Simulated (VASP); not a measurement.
# NaAg2 (Fd-3m) in VASP: notebook

Runs on NaAg2. Level: PBEsol. Tasks: single point.

Program: VASP 6.6.1. These are calculated values, not measurements. Logs are shortened: lines on timing, memory, paths and dates and some standing lists are left out, and cuts for length are marked.

### Step 1. The cell of the first run

Symmetry: Fd-3m, No. 227, cubic system. The conventional cell has a = 7.528 Å, b = 7.528 Å, c = 7.528 Å, α = 90.00°, β = 90.00°, γ = 90.00°. Na (site symmetry -43m) has 12 Ag at 3.12 Å and 4 Na at 3.26 Å within 4.1 Å. Within 3.5 Å of Ag (site symmetry -3m) lie 6 Ag at 2.66 Å and 6 Na at 3.12 Å.

### Step 2. Single point, PBEsol

INCAR

```
  PREC = Accurate
  ENCUT = 520
  EDIFF = 1E-6
  ISMEAR = -1
  SIGMA = 0.1
  LREAL = False
  LASPH = True
  NELM = 100
  ALGO = Normal
  ISIF = 2
  LWAVE = False
  LCHARG = False
  GGA = PS
  NBANDS = 38
```

KPOINTS

```
Automatic mesh
0
Gamma
  5 5 5
```

POSCAR

```
NaAg2
1.0
    0.0000000000      3.7640666356      3.7640666356
    3.7640666356      0.0000000000      3.7640666356
    3.7640666356      3.7640666356      0.0000000000
Na Ag
2 4
Direct
    0.0000000000      0.0000000000      0.0000000000
    0.2500000000      0.2500000000      0.2500000000
    0.6250000000      0.6250000000      0.6250000000
    0.1250000000      0.6250000000      0.6250000000
    0.6250000000      0.6250000000      0.1250000000
    0.6250000000      0.1250000000      0.6250000000
```

Potentials or basis: VASP PAW PBE potentials, release 64 (Na_pv, Ag).

Run with:

```sh
$ cat potpaw_PBE.64/Na_pv/POTCAR potpaw_PBE.64/Ag/POTCAR > POTCAR
$ mpirun -np 1 vasp_std > vasp.out
```

OUTCAR:

```text
PREC = Accurate
   ENCUT = 520
   EDIFF = 1E-6
   ISMEAR = -1
   LREAL = False
   LASPH = True
   NELM = 100
   ISIF = 2
   GGA = PS

 ion  position               nearest neighbor table
   1  0.000  0.000  0.000-   5 3.12   5 3.12   6 3.12   3 3.12   4 3.12   3 3.12   4 3.12   6 3.12
                             3 3.12   4 3.12   5 3.12   6 3.12
   2  0.250  0.250  0.250-   5 3.12   5 3.12   3 3.12   4 3.12   4 3.12   3 3.12   6 3.12   6 3.12
                             4 3.12   5 3.12   6 3.12   3 3.12
   3  0.625  0.625  0.625-   4 2.66   5 2.66   6 2.66   5 2.66   6 2.66   4 2.66   1 3.12   2 3.12
                             1 3.12   2 3.12   1 3.12   2 3.12
   4  0.125  0.625  0.625-   3 2.66   5 2.66   6 2.66   3 2.66   5 2.66   6 2.66   2 3.12   1 3.12
                             2 3.12   1 3.12   1 3.12   2 3.12
   5  0.625  0.625  0.125-   3 2.66   3 2.66   4 2.66   6 2.66   6 2.66   4 2.66   1 3.12   2 3.12
                             1 3.12   2 3.12   1 3.12   2 3.12
   6  0.625  0.125  0.625-   3 2.66   5 2.66   3 2.66   4 2.66   5 2.66   4 2.66   1 3.12   2 3.12
                             1 3.12   2 3.12   1 3.12   2 3.12

  LATTYP: Found a face centered cubic cell.
 ALAT       =     7.5281332712

  Lattice vectors:

 A1 = (   0.0000000000,   3.7640666356,   3.7640666356)
 A2 = (   3.7640666356,   0.0000000000,   3.7640666356)
 A3 = (   3.7640666356,   3.7640666356,   0.0000000000)

Analysis of symmetry for initial positions (statically):
=====================================================================
 Subroutine PRICEL returns:
 Original cell was already a primitive cell.

 Routine SETGRP: Setting up the symmetry group for a
 face centered cubic supercell.

 Subroutine GETGRP returns: Found 48 space group operations
 (whereof 24 operations were pure point group operations)
 out of a pool of 48 trial point group operations.

The static configuration has the point symmetry T_d .
 The point group associated with its full space group is O_h .

Analysis of symmetry for dynamics (positions and initial velocities):
=====================================================================
 Subroutine PRICEL returns:
 Original cell was already a primitive cell.

 Routine SETGRP: Setting up the symmetry group for a
 face centered cubic supercell.

 Subroutine GETGRP returns: Found 48 space group operations
 (whereof 24 operations were pure point group operations)
 out of a pool of 48 trial point group operations.

The dynamic configuration has the point symmetry T_d .
 The point group associated with its full space group is O_h .

 Subroutine INISYM returns: Found 48 space group operations
 (whereof 24 operations are pure point group operations),
 and found     1 'primitive' translations
[... 93 lines left out ...]
   NFREE  =      0    steps in history (QN), initial steepest desc. (CG)
   ISIF   =      2    stress and relaxation
   ISYM   =      2    0-nonsym 1-usesym 2-fastsym
   POTIM  = 0.5000    time-step for ionic-motion
   TEBEG  =    0.0;   TEEND  =   0.0 temperature during run
   PSTRESS=    0.0 pullay stress
   NELECT =      58.0000    total number of electrons
   NUPDOWN=      -1.0000    fix difference up-down
   EMIN   =  10.00;   EMAX   =-10.00  energy-range for DOS
   EFERMI =   0.00;   METHOD = LEGACY
   ISMEAR =    -1;   SIGMA  =   0.10  broadening in eV -4-tet -1-fermi 0-gaus
   EFERMI_NEDOS =   21; number of points for ismear=-14 and -15
   IALGO  =     38    algorithm
   IMIX   =      4    mixing-type and parameters
     AMIX     =   0.40;   BMIX     =  1.00
     AMIX_MAG =   1.60;   BMIX_MAG =  1.00
  volume/ion in A,a.u.               =      17.78       119.96
  Fermi-wavevector in a.u.,A,eV,Ry     =   1.336237  2.525122 24.293605  1.785530
  Thomas-Fermi vector in A             =   2.464879
   LORBIT       =      0    0 simple, 1 ext, 2 COOP (PROOUT), +10 PAW based schemes
   GGA     = PS    functional components
   LHFCALC =     F    Hartree Fock is set to
   AEXX    =    0.0000 exact exchange contribution
   IVDW    =     0    specifies the selected vdW correction
   LEPSILON=     F    determine dielectric tensor
   LRPA    =     F    only Hartree local field effects (RPA)
 non-spin polarized calculation
  energy-cutoff  :      520.00
  volume of cell :      106.66
 maximum number of plane-waves:      2881
   NGX = 19   NGY = 19   NGZ = 19

 number of electron      57.9999973 magnetization

 Free energy of the ion-electron system (eV)
  ---------------------------------------------------
  ext. energy  EPLUGINS =         0.00000000
  ---------------------------------------------------
  free energy    TOTEN  =       -16.09586133 eV

  energy without entropy =      -16.06677903  energy(sigma->0) =      -16.08132018

 E-fermi :   6.5864     XC(G=0): -10.9328

 val. band max:        5.7985524833   @ k =   0.4000   0.2000   0.0000
 cond. band min:       6.6856651953   @ k =   0.4000   0.4000   0.0000
 fundamental gap:      0.8871127120
 Fermi energy:         6.5864345179

 k-point     1 :       0.0000    0.0000    0.0000
  band No.  band energies     occupation
      1     -17.6161      2.00000
      2     -17.6161      2.00000
      3     -17.6161      2.00000
      4     -17.5750      2.00000
      5     -17.5750      2.00000
      6     -17.5750      2.00000
[... 399 lines left out ...]
     37      14.7629      0.00000
     38      14.9153      0.00000

------------------------ aborting loop because EDIFF is reached ----------------------------------------

  FORCE on cell =-STRESS in cart. coord.  units (eV):
  Direction    XX          YY          ZZ          XY          YZ          ZX
  --------------------------------------------------------------------------------------
  -------------------------------------------------------------------------------------
  Total        6.5326986      6.5326986      6.5326986     -0.0000000     -0.0000000     -0.0000000
  in kB       98.1298871     98.1298871     98.1298871     -0.0000000     -0.0000000     -0.0000000
  external PRESSURE =      98.1298871 kB  Pullay stress =       0.0000000 kB

 VOLUME and BASIS-vectors are now :
 -----------------------------------------------------------------------------
  energy-cutoff  :      520.00
  volume of cell :      106.66
      direct lattice vectors                 reciprocal lattice vectors
     0.000000000  3.764066636  3.764066636    -0.132835055  0.132835055  0.132835055
     3.764066636  0.000000000  3.764066636     0.132835055 -0.132835055  0.132835055
     3.764066636  3.764066636  0.000000000     0.132835055  0.132835055 -0.132835055

 POSITION                                       TOTAL-FORCE (eV/Angst)
 -----------------------------------------------------------------------------------
      0.00000      0.00000      0.00000         0.000000      0.000000      0.000000
      1.88203      1.88203      1.88203        -0.000000     -0.000000     -0.000000
      4.70508      4.70508      4.70508         0.000000      0.000000     -0.000000
      4.70508      2.82305      2.82305         0.000000      0.000000     -0.000000
      2.82305      2.82305      4.70508         0.000000      0.000000     -0.000000
      2.82305      4.70508      2.82305         0.000000      0.000000     -0.000000
 -----------------------------------------------------------------------------------
    total drift:                                0.000000      0.000000      0.000000

  FREE ENERGIE OF THE ION-ELECTRON SYSTEM (eV)
  ---------------------------------------------------
  free  energy   TOTEN  =       -16.0958613277 eV

  energy  without entropy=      -16.0667790267  energy(sigma->0) =      -16.08132018
```

Run time: 19 s. Hardware: 1 thread of Intel Xeon 6975P-C (Granite Rapids), shared host; peak memory 0.24 GiB.

What came out:

| Property | Result |
| --- | --- |
| Free energy | -16.0959 eV |
| Pressure | 9.8 GPa |
| Band gap on the k mesh | zero (bands 29 and 30 overlap by 1.73 eV) |

Levels at points of the mesh, in eV from the Fermi level:
```
           k point  band 26  band 27  band 28  band 29  band 30  band 31
(0.00, 0.00, 0.00)    -2.93    -2.93     0.15     0.81     0.81     0.81
```

Caveat: the cell stands under pressure; the PAW data sets were made with another functional, which shifts forces and pressure a little.

### Step 3. Single point, PBEsol

This run uses another cell than the first one, of 18.75 Å³/atom.

INCAR

```
PREC     = Accurate       # precision mode
ENCUT    = 520            # plane-wave cutoff, eV
EDIFF    = 1E-7           # SCF threshold, eV
ISMEAR   = -1             # smearing method
SIGMA    = 0.1            # smearing width, eV
LREAL    = F              # projectors in reciprocal space
LASPH    = T              # aspherical terms in the spheres
NELM     = 60             # most SCF steps
ALGO     = Normal         # electronic algorithm
ISIF     = 2              # what is computed and relaxed
LWAVE    = F              # write WAVECAR
LCHARG   = F              # write CHGCAR
GGA      = PS             # functional
NBANDS   = 38             # bands
```

KPOINTS

```
regular mesh
0
Gamma
  5 5 5
```

POSCAR: that of step 2 with these lines changed.

```diff
@@ -2,5 +2,5 @@
 1.0
-    0.0000000000      3.7640666356      3.7640666356
-    3.7640666356      0.0000000000      3.7640666356
-    3.7640666356      3.7640666356      0.0000000000
+    0.0000000000      3.8313167017      3.8313167017
+    3.8313167017      0.0000000000      3.8313167017
+    3.8313167017      3.8313167017      0.0000000000
 Na Ag
```

Potentials or basis: VASP PAW PBE potentials, release 64 (Na_pv, Ag).

Run with:

```sh
$ cat potpaw_PBE.64/Na_pv/POTCAR potpaw_PBE.64/Ag/POTCAR > POTCAR
$ mpirun -np 1 vasp_std > vasp.out
```

OUTCAR:

```text
PREC = Accurate
   ENCUT = 520
   EDIFF = 1E-7
   ISMEAR = -1
   LREAL = F
   LASPH = T
   NELM = 60
   ISIF = 2
   GGA = PS

 ion  position               nearest neighbor table
   1  0.000  0.000  0.000-   3 3.18   5 3.18   6 3.18   3 3.18   4 3.18   5 3.18   3 3.18   4 3.18
                             6 3.18   4 3.18   5 3.18   6 3.18
   2  0.250  0.250  0.250-   4 3.18   5 3.18   6 3.18   3 3.18   4 3.18   6 3.18   3 3.18   4 3.18
                             5 3.18   3 3.18   5 3.18   6 3.18
   3  0.625  0.625  0.625-   4 2.71   5 2.71   6 2.71   5 2.71   6 2.71   4 2.71   1 3.18   2 3.18
[... 607 lines left out ...]
  -------------------------------------------------------------------------------------
  Total        3.4015495      3.4015495      3.4015495      0.0000000     -0.0000000      0.0000000
  in kB       48.4521685     48.4521685     48.4521685      0.0000000     -0.0000000      0.0000000
  external PRESSURE =      48.4521685 kB  Pullay stress =       0.0000000 kB

 VOLUME and BASIS-vectors are now :
 -----------------------------------------------------------------------------
  energy-cutoff  :      520.00
  volume of cell :      112.48
      direct lattice vectors                 reciprocal lattice vectors
     0.000000000  3.831316702  3.831316702    -0.130503438  0.130503438  0.130503438
     3.831316702  0.000000000  3.831316702     0.130503438 -0.130503438  0.130503438
     3.831316702  3.831316702  0.000000000     0.130503438  0.130503438 -0.130503438

 POSITION                                       TOTAL-FORCE (eV/Angst)
 -----------------------------------------------------------------------------------
      0.00000      0.00000      0.00000         0.000000      0.000000      0.000000
      1.91566      1.91566      1.91566        -0.000000     -0.000000     -0.000000
      4.78915      4.78915      4.78915         0.000000      0.000000     -0.000000
      4.78915      2.87349      2.87349         0.000000      0.000000     -0.000000
      2.87349      2.87349      4.78915         0.000000      0.000000     -0.000000
      2.87349      4.78915      2.87349         0.000000      0.000000     -0.000000
 -----------------------------------------------------------------------------------
    total drift:                                0.000000      0.000000      0.000000

  FREE ENERGIE OF THE ION-ELECTRON SYSTEM (eV)
  ---------------------------------------------------
  free  energy   TOTEN  =       -16.3604822479 eV

  energy  without entropy=      -16.3325703334  energy(sigma->0) =      -16.34652629
```

It took 22 s on 1 thread of Intel Xeon 6975P-C (Granite Rapids), shared host; peak memory 0.24 GiB.

Results:

```
Free energy            : -16.3605 eV
Pressure               : 4.8 GPa
Band gap on the k mesh : zero (bands 29 and 30 overlap by 1.75 eV)
```

Levels at points of the mesh, in eV from the Fermi level:
| k point | band 26 | band 27 | band 28 | band 29 | band 30 | band 31 |
| --- | --- | --- | --- | --- | --- | --- |
| (0.00, 0.00, 0.00) | -2.91 | -2.91 | 0.22 | 0.90 | 0.90 | 0.90 |

Caveat: the cell stands under pressure; the PAW data sets were made with another functional, which shifts forces and pressure a little.
